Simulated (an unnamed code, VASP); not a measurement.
# Al2ZnSe4 in two plane-wave programs

Wanted: the spread between two codes on one cell, functional and k mesh. The cell is taken from a series of runs on this material, whose earlier steps may have relaxed, scaled, displaced or heated it; both programs get it as it stands.

Method: plane waves, with VASP 6.6.1 beside it; PBE with D3(BJ), in the unnamed code.

### 1. The starting structure

It takes space group I-4 (No. 82, tetragonal). Conventional cell: a = 5.503 Å, b = 5.503 Å, c = 10.900 Å, α = 90.00°, β = 90.00°, γ = 90.00°. Nearest to Al lie 4 Se at 2.38 Å. Nearest to Zn lie 4 Se at 2.44 Å. Nearest to Se lie 2 Al at 2.38 Å and 1 Zn at 2.44 Å. Farther neighbours and most contacts between anions are not listed.

### 2. The unnamed code: relaxation of cell and atoms, PBE with D3(BJ)

The unnamed code runs on its default PAW (the set named soft_2) files.

The relaxed volume is the usual yardstick between codes: in a stiff, nearly cubic crystal its relative difference is about their pressure difference at one cell divided by the bulk modulus.

input.yaml reads:

```yaml
crystal:
  lattice:
    - [-2.7515, 2.7515, 5.45]
    - [2.7515, -2.7515, 5.45]
    - [2.7515, 2.7515, -5.45]
  atoms:
    - { symbol: Al, position: [0.75, 0.25, 0.5] }
    - { symbol: Al, position: [0.5, 0.5, 0.0] }
    - { symbol: Zn, position: [0.0, 0.0, 0.0] }
    - { symbol: Se, position: [0.38, 0.39, 0.51] }
    - { symbol: Se, position: [0.61, 0.12, 0.99] }
    - { symbol: Se, position: [0.88, 0.87, 0.49] }
    - { symbol: Se, position: [0.13, 0.62, 0.01] }
kpoints:
  mp_grid: { grid: [6, 6, 6] }
hamiltonian:
  xc: pbe
  dispersion: d3bj
scf:
  occupations: { method: gaussian, width: 0.02 }
output:
  forces: true
  stress: true
  eigenvalues: true
relax:
  adjacent_minimum: "off"
  f_tol: 0.005
  max_steps: 60
  cell: { stress_tol: 0.03 }
```

On the command line:

```sh
> dft run input.yaml --threads 4 --pin off --max-ram 16384MiB --backend cpu --events-out ev --progress --plain --runs-dir out
```

Numbers of over 12 decimals in the logs are rounded to 6 here.

The program printed:

```text
Engine: dft, x86_64-unknown-linux-gnu
Pseudopotentials: kind: paw
Pseudopotential: Al, paw, valence charge 3, recommended cutoff 420 eV (normal), Al.paw
Pseudopotential: Zn, paw, valence charge 12, recommended cutoff 420 eV (normal), Zn.paw
Pseudopotential: Se, paw, valence charge 16, recommended cutoff 420 eV (normal), Se.paw
Functional definition: PBE
  parameter kappa = 0.804
  parameter beta = 0.066725
  exchange = pbe_x(kappa = kappa, mu = beta*pi^2/3)
  correlation = pbe_c(beta = beta)
Crystal: 7 atoms, lattice volume = 165.042 Å³
Basis set: ecut = 420 eV, 3219 PW (Γ), exchange–correlation on 90×90×90 points (8 copies of the dense FFT grid, shifted against one another)
Bands: 50, of which v1, the nominal top of the filled ones, is band 41 counted from 1 (40 counted from 0)
Symmetry: 4 space group operations
Space group: I-4 (ITA 82), of the structure as read, at distance tolerance 5.5e-5 Å
k-points: 36 of 216 (time reversal used)
Non-local potential: Al, projectors of the file, l = 0: 2, l = 1: 2, l = 2: 1
Non-local potential: Zn, projectors of the file, l = 0: 2, l = 1: 2, l = 2: 3, l = 3: 1
Non-local potential: Se, projectors of the file, l = 0: 2, l = 1: 2, l = 2: 3, l = 3: 1
PAW form: soft (Blöchl's): semilocal exchange-correlation on the pseudo side does not see the compensation charge
PAW one-centre angular grid: Al, 110 points (default); XC on 64 Gauss nodes
PAW one-centre angular grid: Zn, 590 points (default); XC on 64 Gauss nodes
PAW one-centre angular grid: Se, 590 points (default); XC on 64 Gauss nodes
Initial density: superposition of atomic densities (neutral atoms: chi_scale 0, normalization atom), corrected by the library's trained network
Initial wavefunctions: pseudopotential atomic-orbital guess
Functional: x = pbe(κ = 0.804, μ = 0.219515), c = pbe(β = 0.066725)
SCF iter   1: F=—  HF=-26278.247490 eV  |F-HF|=—  |Δ(HF+E_count)|=         —  Δρ=6.74e-4  dr2=5.64e-4  ethr=1.77e-3  ⟨swp⟩=7.3  Hψ=7344  notcnv=0  defer=1
preconditioner: auto → Resta (q_TF=auto, 2.428 Å⁻¹)  ε∞=4.3  [insulator: Δε(μ)=2.416 eV  Ē_g=10.319 eV  σ=0.020 eV  W_gap=1.00  n_scr=36 (ndim 8)  ℏωp=18.7 eV  f_vac=0.037  D(μ)=0.00/eV (n_scr^D=0)  ε∞_Penn≈4.3]
SCF iter   2: F=—  HF=-26278.247881 eV  |F-HF|=—  |Δ(HF+E_count)|=   3.91e-4  Δρ=3.92e-4  dr2=1.94e-4  ethr=6.88e-7  ⟨swp⟩=2.0  Hψ=3644  notcnv=0  defer=73
SCF iter   3: F=—  HF=-26278.248018 eV  |F-HF|=—  |Δ(HF+E_count)|=   1.36e-4  Δρ=1.85e-4  dr2=3.94e-5  ethr=2.37e-7  ⟨swp⟩=2.0  Hψ=3163  notcnv=0  defer=73
SCF iter   4: F=—  HF=-26278.248110 eV  |F-HF|=—  |Δ(HF+E_count)|=   9.20e-5  Δρ=5.24e-5  dr2=4.88e-6  ethr=4.80e-8  ⟨swp⟩=2.0  Hψ=2443  notcnv=0  defer=73
SCF iter   5: F=—  HF=-26278.248113 eV  |F-HF|=—  |Δ(HF+E_count)|=   3.27e-6  Δρ=5.02e-5  dr2=2.79e-6  ethr=5.95e-9  ⟨swp⟩=2.0  Hψ=3163  notcnv=0  defer=73
SCF iter   6: F=—  HF=-26278.248112 eV  |F-HF|=—  |Δ(HF+E_count)|=   9.57e-7  Δρ=1.27e-5  dr2=3.18e-7  ethr=3.40e-9  ⟨swp⟩=2.0  Hψ=2299  notcnv=0  defer=73
SCF iter   7: F=-26278.248112 eV  HF=-26278.248112 eV  |F-HF|=1.75e-8  |Δ(HF+E_count)|=   2.38e-7  Δρ=2.44e-6  dr2=1.31e-8  ethr=1.22e-10  ⟨swp⟩=8.8  Hψ=7668  notcnv=0
SCF 1 converged in 7 iterations: F = -26278.248112 eV  dr2 = 1.31e-8
  greatest PAW one-centre occupation: 1.000 electrons in one spin orbital (limit 2), on the Se atom at site 5 (counted from 0), in its partial waves of l = 2
relax step   1: F+E_penalty+E_count = -26278.24811245 eV  Δ(F+E_penalty+E_count) = +0.000e0 eV  max|allowed force component| = 2.952e-1 eV/Å  Δτ_max = 0.0000 Å  P = +1.643 GPa  Ω = 165.042 Å³  (7 SCF iters, dr2 threshold 1.00e-7 eV, accepted)
[...]
relax step   3: F+E_penalty+E_count = -26278.31957156 eV  Δ(F+E_penalty+E_count) = -5.966e-3 eV  max|allowed force component| = 1.810e-2 eV/Å  Δτ_max = 0.0256 Å  P = -0.203 GPa  Ω = 165.409 Å³  energy of the carried Pulay correction = -7.186e-5 eV  (6 SCF iters, dr2 threshold 7.00e-7 eV, accepted)
[...]
relax step   4: F+E_penalty+E_count = -26278.32027088 eV  Δ(F+E_penalty+E_count) = -6.993e-4 eV  max|allowed force component| = 1.074e-3 eV/Å  Δτ_max = 0.0043 Å  P = -0.004 GPa  Ω = 164.712 Å³  energy of the carried Pulay correction = +6.485e-5 eV  (5 SCF iters, dr2 threshold 1.14e-7 eV, accepted)
[...]
relax step   5: F+E_penalty+E_count = -26278.32020702 eV  Δ(F+E_penalty+E_count) = +6.386e-5 eV  max|allowed force component| = 1.073e-3 eV/Å  Δτ_max = 0.0000 Å  P = -0.006 GPa  Ω = 164.712 Å³  stress off target by 2.24e-2 GPa  SCF on the basis re-selected at this cell (its energy is not comparable with the rows above)  (7 SCF iters)
basis re-selected at this cell: Δ(F+E_penalty+E_count) = +6.386e-5 eV, ΔP = -0.001 GPa vs the last step (what re-selecting the basis moved, of the pressure what is left beyond the Pulay correction that the steps carried, after the strain that the cell walked since its last selection, with what the two solves' SCF thresholds leave and, on support functions, any second-order correction that the steps lacked; it is no m [...]
SCF converged after 7 iterations
Free energy (F): -26278.320207 eV
Harris-Foulkes:  -26278.320207 eV  (|F-HF|=7.28e-12)
Internal energy: -26278.320207 eV  (E = F + TS)
E sigma→0 (E₀):  -26278.320207 eV
Fermi energy:    7.165564 eV
--- Per-component energies (eV) ---
  E_band       = -1581.719323
  E_kinetic    = 654.129327
  E_local      = -12579.025444  (includes V_loc(G=0)·N_el)
  E_nonlocal   = -1749.814286
  E_hartree    = 6061.871072
  E_xc         = -634.901042
  E_vxc        = -504.405517  (∫ρ·V_xc dr)
  E_paw        = -10406.746636  (= ΣΔE_a)
  E_vpaw       = 473.657145  (= ΣTr[D̂ρ^β])
  E_aug_tail   = -0.002708  (compensation charges beyond the density's cutoff)
  E_ewald      = -7621.638449
  E_disp       = -2.192040  (pairwise vdW)
  E_smearing   = -0.000000  (= −TS)
  E_closure    = -0.000000  (closes the sum)
  Σ components = -26278.320207   (vs F -26278.320207, Δ=0.00e0)
--- Forces (eV/Å), atoms counted from 1 ---
  atom   1  Al     0.00000000    -0.00000000    -0.00000000
  atom   2  Al     0.00000000    -0.00000000    -0.00000000
  atom   3  Zn     0.00000000    -0.00000000    -0.00000000
  atom   4  Se     0.00067973     0.00094044     0.00107305
  atom   5  Se     0.00094044    -0.00067973    -0.00107305
  atom   6  Se    -0.00067973    -0.00094044     0.00107305
  atom   7  Se    -0.00094044     0.00067973    -0.00107305
  max |Σ_I F_I| component: 3.16e-17 eV/Å
--- Stress (GPa, compression-positive) ---
        0.002966      -0.000008      -0.000000
        0.000008       0.002966       0.000000
       -0.000000       0.000000      -0.022434
  P = ⅓ Tr σ = -0.0055 GPa (-0.055 kbar)
--- Band table (eV; the first three rows and the last of 36) ---
  k-point 0: bands = [... 37 lower, 4.2777, 5.9382, 6.0090, 6.0090, 8.3220, 8.7911, 9.5914, 11.1656, ... 5 higher]
  k-point 1: bands = [... 37 lower, 4.5258, 4.9894, 5.6669, 5.9841, 9.0625, 9.4613, 10.4661, 10.7925, ... 5 higher]
  k-point 2: bands = [... 37 lower, 4.8130, 4.9300, 5.4600, 5.9043, 9.6549, 9.8225, 9.9956, 11.1741, ... 5 higher]
  k-point 35: bands = [... 37 lower, 4.7327, 4.7327, 5.2831, 5.2831, 8.7372, 8.7372, 8.9989, 9.5044, ... 5 higher]
--- Relaxed structure (4 steps of the walk, 4 accepted, 1 SCFs on fresh bases) ---
  F+E_penalty+E_count = -26278.32020702 eV   max|allowed force component| = 1.073e-3 eV/Å   (the final SCF, on the basis selected at the relaxed cell)
  cell:  # Å, volume = 164.7119 Å³
    - [-2.758135, 2.758135, 5.412950]
    - [2.758135, -2.758135, 5.412950]
    - [2.758135, 2.758135, -5.412950]
  atoms:
    - { symbol: Al, position: [0.75, 0.25, 0.500000] }
    - { symbol: Al, position: [0.5, 0.5, 2.364242425917891e-19] }
    - { symbol: Zn, position: [0, 0, 2.3642424259178644e-19] }
    - { symbol: Se, position: [0.375898, 0.402378, 0.509710] }
    - { symbol: Se, position: [0.597622, 0.107331, 0.973519] }
    - { symbol: Se, position: [0.892669, 0.866188, 0.490290] }
    - { symbol: Se, position: [0.133812, 0.624102, 0.026481] }
```

Wall time 19 s (4 threads of Intel Xeon 6975P-C (Granite Rapids), shared host); peak memory 0.67 GiB.

The column dr2 measures how far the density is from self-consistency, as an energy; F and HF (Harris–Foulkes) agree once it is small.

### 3. VASP: relaxation of cell and atoms, PBE with D3(BJ)

The same cell, functional, mesh and smearing now go to VASP, with its own data sets.

Lines of VASP's logs that name or quote its potential files are left out.

INCAR reads:

```
SYSTEM = Al2ZnSe4
PREC = Accurate
ENCUT = 500
EDIFF = 1E-07
NELM = 120
ISMEAR = 0
SIGMA = 0.02
LREAL = .FALSE.
ALGO = Normal
GGA = PE
IVDW = 12
NBANDS = 28
LORBIT = 11
LWAVE = .FALSE.
LCHARG = .FALSE.
ISIF = 3
IBRION = 2
NSW = 80
EDIFFG = -0.005
LASPH = .TRUE.
GGA_COMPAT = .FALSE.
NELMIN = 4
EFERMI = MIDGAP
KPAR = 2
```

POSCAR reads:

```
Al2ZnSe4
1.0
   -2.7515000000      2.7515000000      5.4500000000
    2.7515000000     -2.7515000000      5.4500000000
    2.7515000000      2.7515000000     -5.4500000000
Al Zn Se
2 1 4
Direct
    0.7500000000      0.2500000000      0.5000000000
    0.5000000000      0.5000000000      0.0000000000
    0.0000000000      0.0000000000      0.0000000000
    0.3800000000      0.3900000000      0.5100000000
    0.6100000000      0.1200000000      0.9900000000
    0.8800000000      0.8700000000      0.4900000000
    0.1300000000      0.6200000000      0.0100000000
```

KPOINTS reads:

```
Automatic mesh
0
Gamma
6 6 6
0 0 0
```

PAW data sets: Al, Zn and Se (PBE family, release 64).

On the command line:

```sh
> mpirun -np 2 vasp_std
```

The program printed:

```text
[banner, memory and clock lines left out]
running    2 mpi-ranks, on    1 nodes
 distrk:  each k-point on    1 cores,    2 groups
 distr:  one band on    1 cores,    1 groups

 POSCAR found type information on POSCAR AlZnSe
 POSCAR found :  3 types and       7 ions
 LDA part: xc-table for (Slater+PW92), standard interpolation
 POSCAR, INCAR and KPOINTS ok, starting setup
 FFT: planning ... GRIDC
 FFT: planning ... GRID_SOFT
 FFT: planning ... GRID
 WAVECAR not read
 entering main loop
       N       E                     dE             d eps       ncg     rms          rms(c)
DAV:   1     0.250889281627E+03    0.25089E+03   -0.17295E+04  2016   0.134E+03
DAV:   2    -0.416099322514E+01   -0.25505E+03   -0.24533E+03  2368   0.272E+02
DAV:   3    -0.287067155492E+02   -0.24546E+02   -0.24399E+02  2456   0.886E+01
DAV:   4    -0.292194251285E+02   -0.51271E+00   -0.51190E+00  2600   0.140E+01
DAV:   5    -0.292254695135E+02   -0.60444E-02   -0.60431E-02  2576   0.152E+00    0.813E+00
DAV:   6    -0.283565375587E+02    0.86893E+00   -0.18373E+00  3056   0.390E+01    0.587E+00
DAV:   7    -0.283028720455E+02    0.53666E-01   -0.14558E+00  2284   0.603E+00    0.223E+00
DAV:   8    -0.283027734112E+02    0.98634E-04   -0.34724E-02  2316   0.139E+00    0.879E-01
DAV:   9    -0.283047022149E+02   -0.19288E-02   -0.91059E-03  2712   0.947E-01    0.155E-01
DAV:  10    -0.283048922523E+02   -0.19004E-03   -0.92906E-04  2440   0.421E-01    0.747E-02
DAV:  11    -0.283051223480E+02   -0.23010E-03   -0.37376E-04  2268   0.155E-01    0.264E-02
DAV:  12    -0.283051465333E+02   -0.24185E-04   -0.44431E-05  2460   0.379E-02    0.164E-02
DAV:  13    -0.283051496463E+02   -0.31130E-05   -0.64308E-06  2340   0.324E-02    0.404E-03
DAV:  14    -0.283051505873E+02   -0.94103E-06   -0.13118E-06  2468   0.919E-03    0.163E-03
DAV:  15    -0.283051507656E+02   -0.17826E-06   -0.19925E-07  1936   0.258E-03    0.427E-04
DAV:  16    -0.283051507103E+02    0.55339E-07   -0.15816E-08  1344   0.854E-04
   1 F= -.30489710E+02 E0= -.30489710E+02  d E =-.304897E+02
[... from here on, the cycles between the ionic steps are left out ...]
   2 F= -.30526059E+02 E0= -.30526059E+02  d E =-.363488E-01
   3 F= -.30530315E+02 E0= -.30530315E+02  d E =-.406053E-01
   4 F= -.30542058E+02 E0= -.30542058E+02  d E =-.117422E-01
   5 F= -.30562588E+02 E0= -.30562588E+02  d E =-.322722E-01
   6 F= -.30564292E+02 E0= -.30564292E+02  d E =-.339767E-01
   7 F= -.30564301E+02 E0= -.30564301E+02  d E =-.339857E-01
   8 F= -.30564782E+02 E0= -.30564782E+02  d E =-.480873E-03
   9 F= -.30564802E+02 E0= -.30564802E+02  d E =-.500488E-03
  10 F= -.30564922E+02 E0= -.30564922E+02  d E =-.120860E-03
  11 F= -.30564924E+02 E0= -.30564924E+02  d E =-.122755E-03
  12 F= -.30564977E+02 E0= -.30564977E+02  d E =-.524357E-04
  13 F= -.30564977E+02 E0= -.30564977E+02  d E =-.524533E-04
 curvature:  -1.20 expect dE=-0.232E-04 dE for cont linesearch -0.728E-07
 ZBRENT: accuracy reached
 trial: gam=-0.15888 g(F)=  0.104E-04 g(S)=  0.899E-05 ort = 0.461E-05 (trialstep = 0.828E+00)
 search vector abs. value=  0.267E-04
 bond charge predicted
       N       E                     dE             d eps       ncg     rms          rms(c)
DAV:   1    -0.283769468322E+02    0.45121E-03   -0.79156E-04  2116   0.208E-01    0.285E-02
DAV:   2    -0.283769386851E+02    0.81471E-05   -0.72743E-05  2568   0.126E-01    0.125E-02
DAV:   3    -0.283769367677E+02    0.19174E-05   -0.46149E-06  2392   0.154E-02    0.626E-03
DAV:   4    -0.283769365078E+02    0.25987E-06   -0.95393E-07  2460   0.635E-03    0.196E-03
DAV:   5    -0.283769365467E+02   -0.38855E-07   -0.15709E-07  1504   0.415E-03
  14 F= -.30564988E+02 E0= -.30564988E+02  d E =-.114435E-04
 trial-energy change:   -0.000011  1 .order   -0.000010   -0.000015   -0.000004
 step:   0.9879(harm=  1.1503)  dis= 0.00036  next Energy=   -30.564989 (dE=-0.119E-04)
 reached required accuracy - stopping structural energy minimisation
```

(Continued in part 2 of 2.)

[Lines on the potential files, build, host, timing and source positions are cut from VASP's logs without a mark.]

[Logs are printed without paths, hosts, clocks, repeated set-up lines and the standing remarks that a program may print on its own settings, such as how far it seeks lower states.]

[Hosts, paths, dates, database ids (printed as entryN), source tags and the programs' standing remarks are cut or masked in the printed files.]

[VASP runs that did not converge can be left out without a line of their own.]
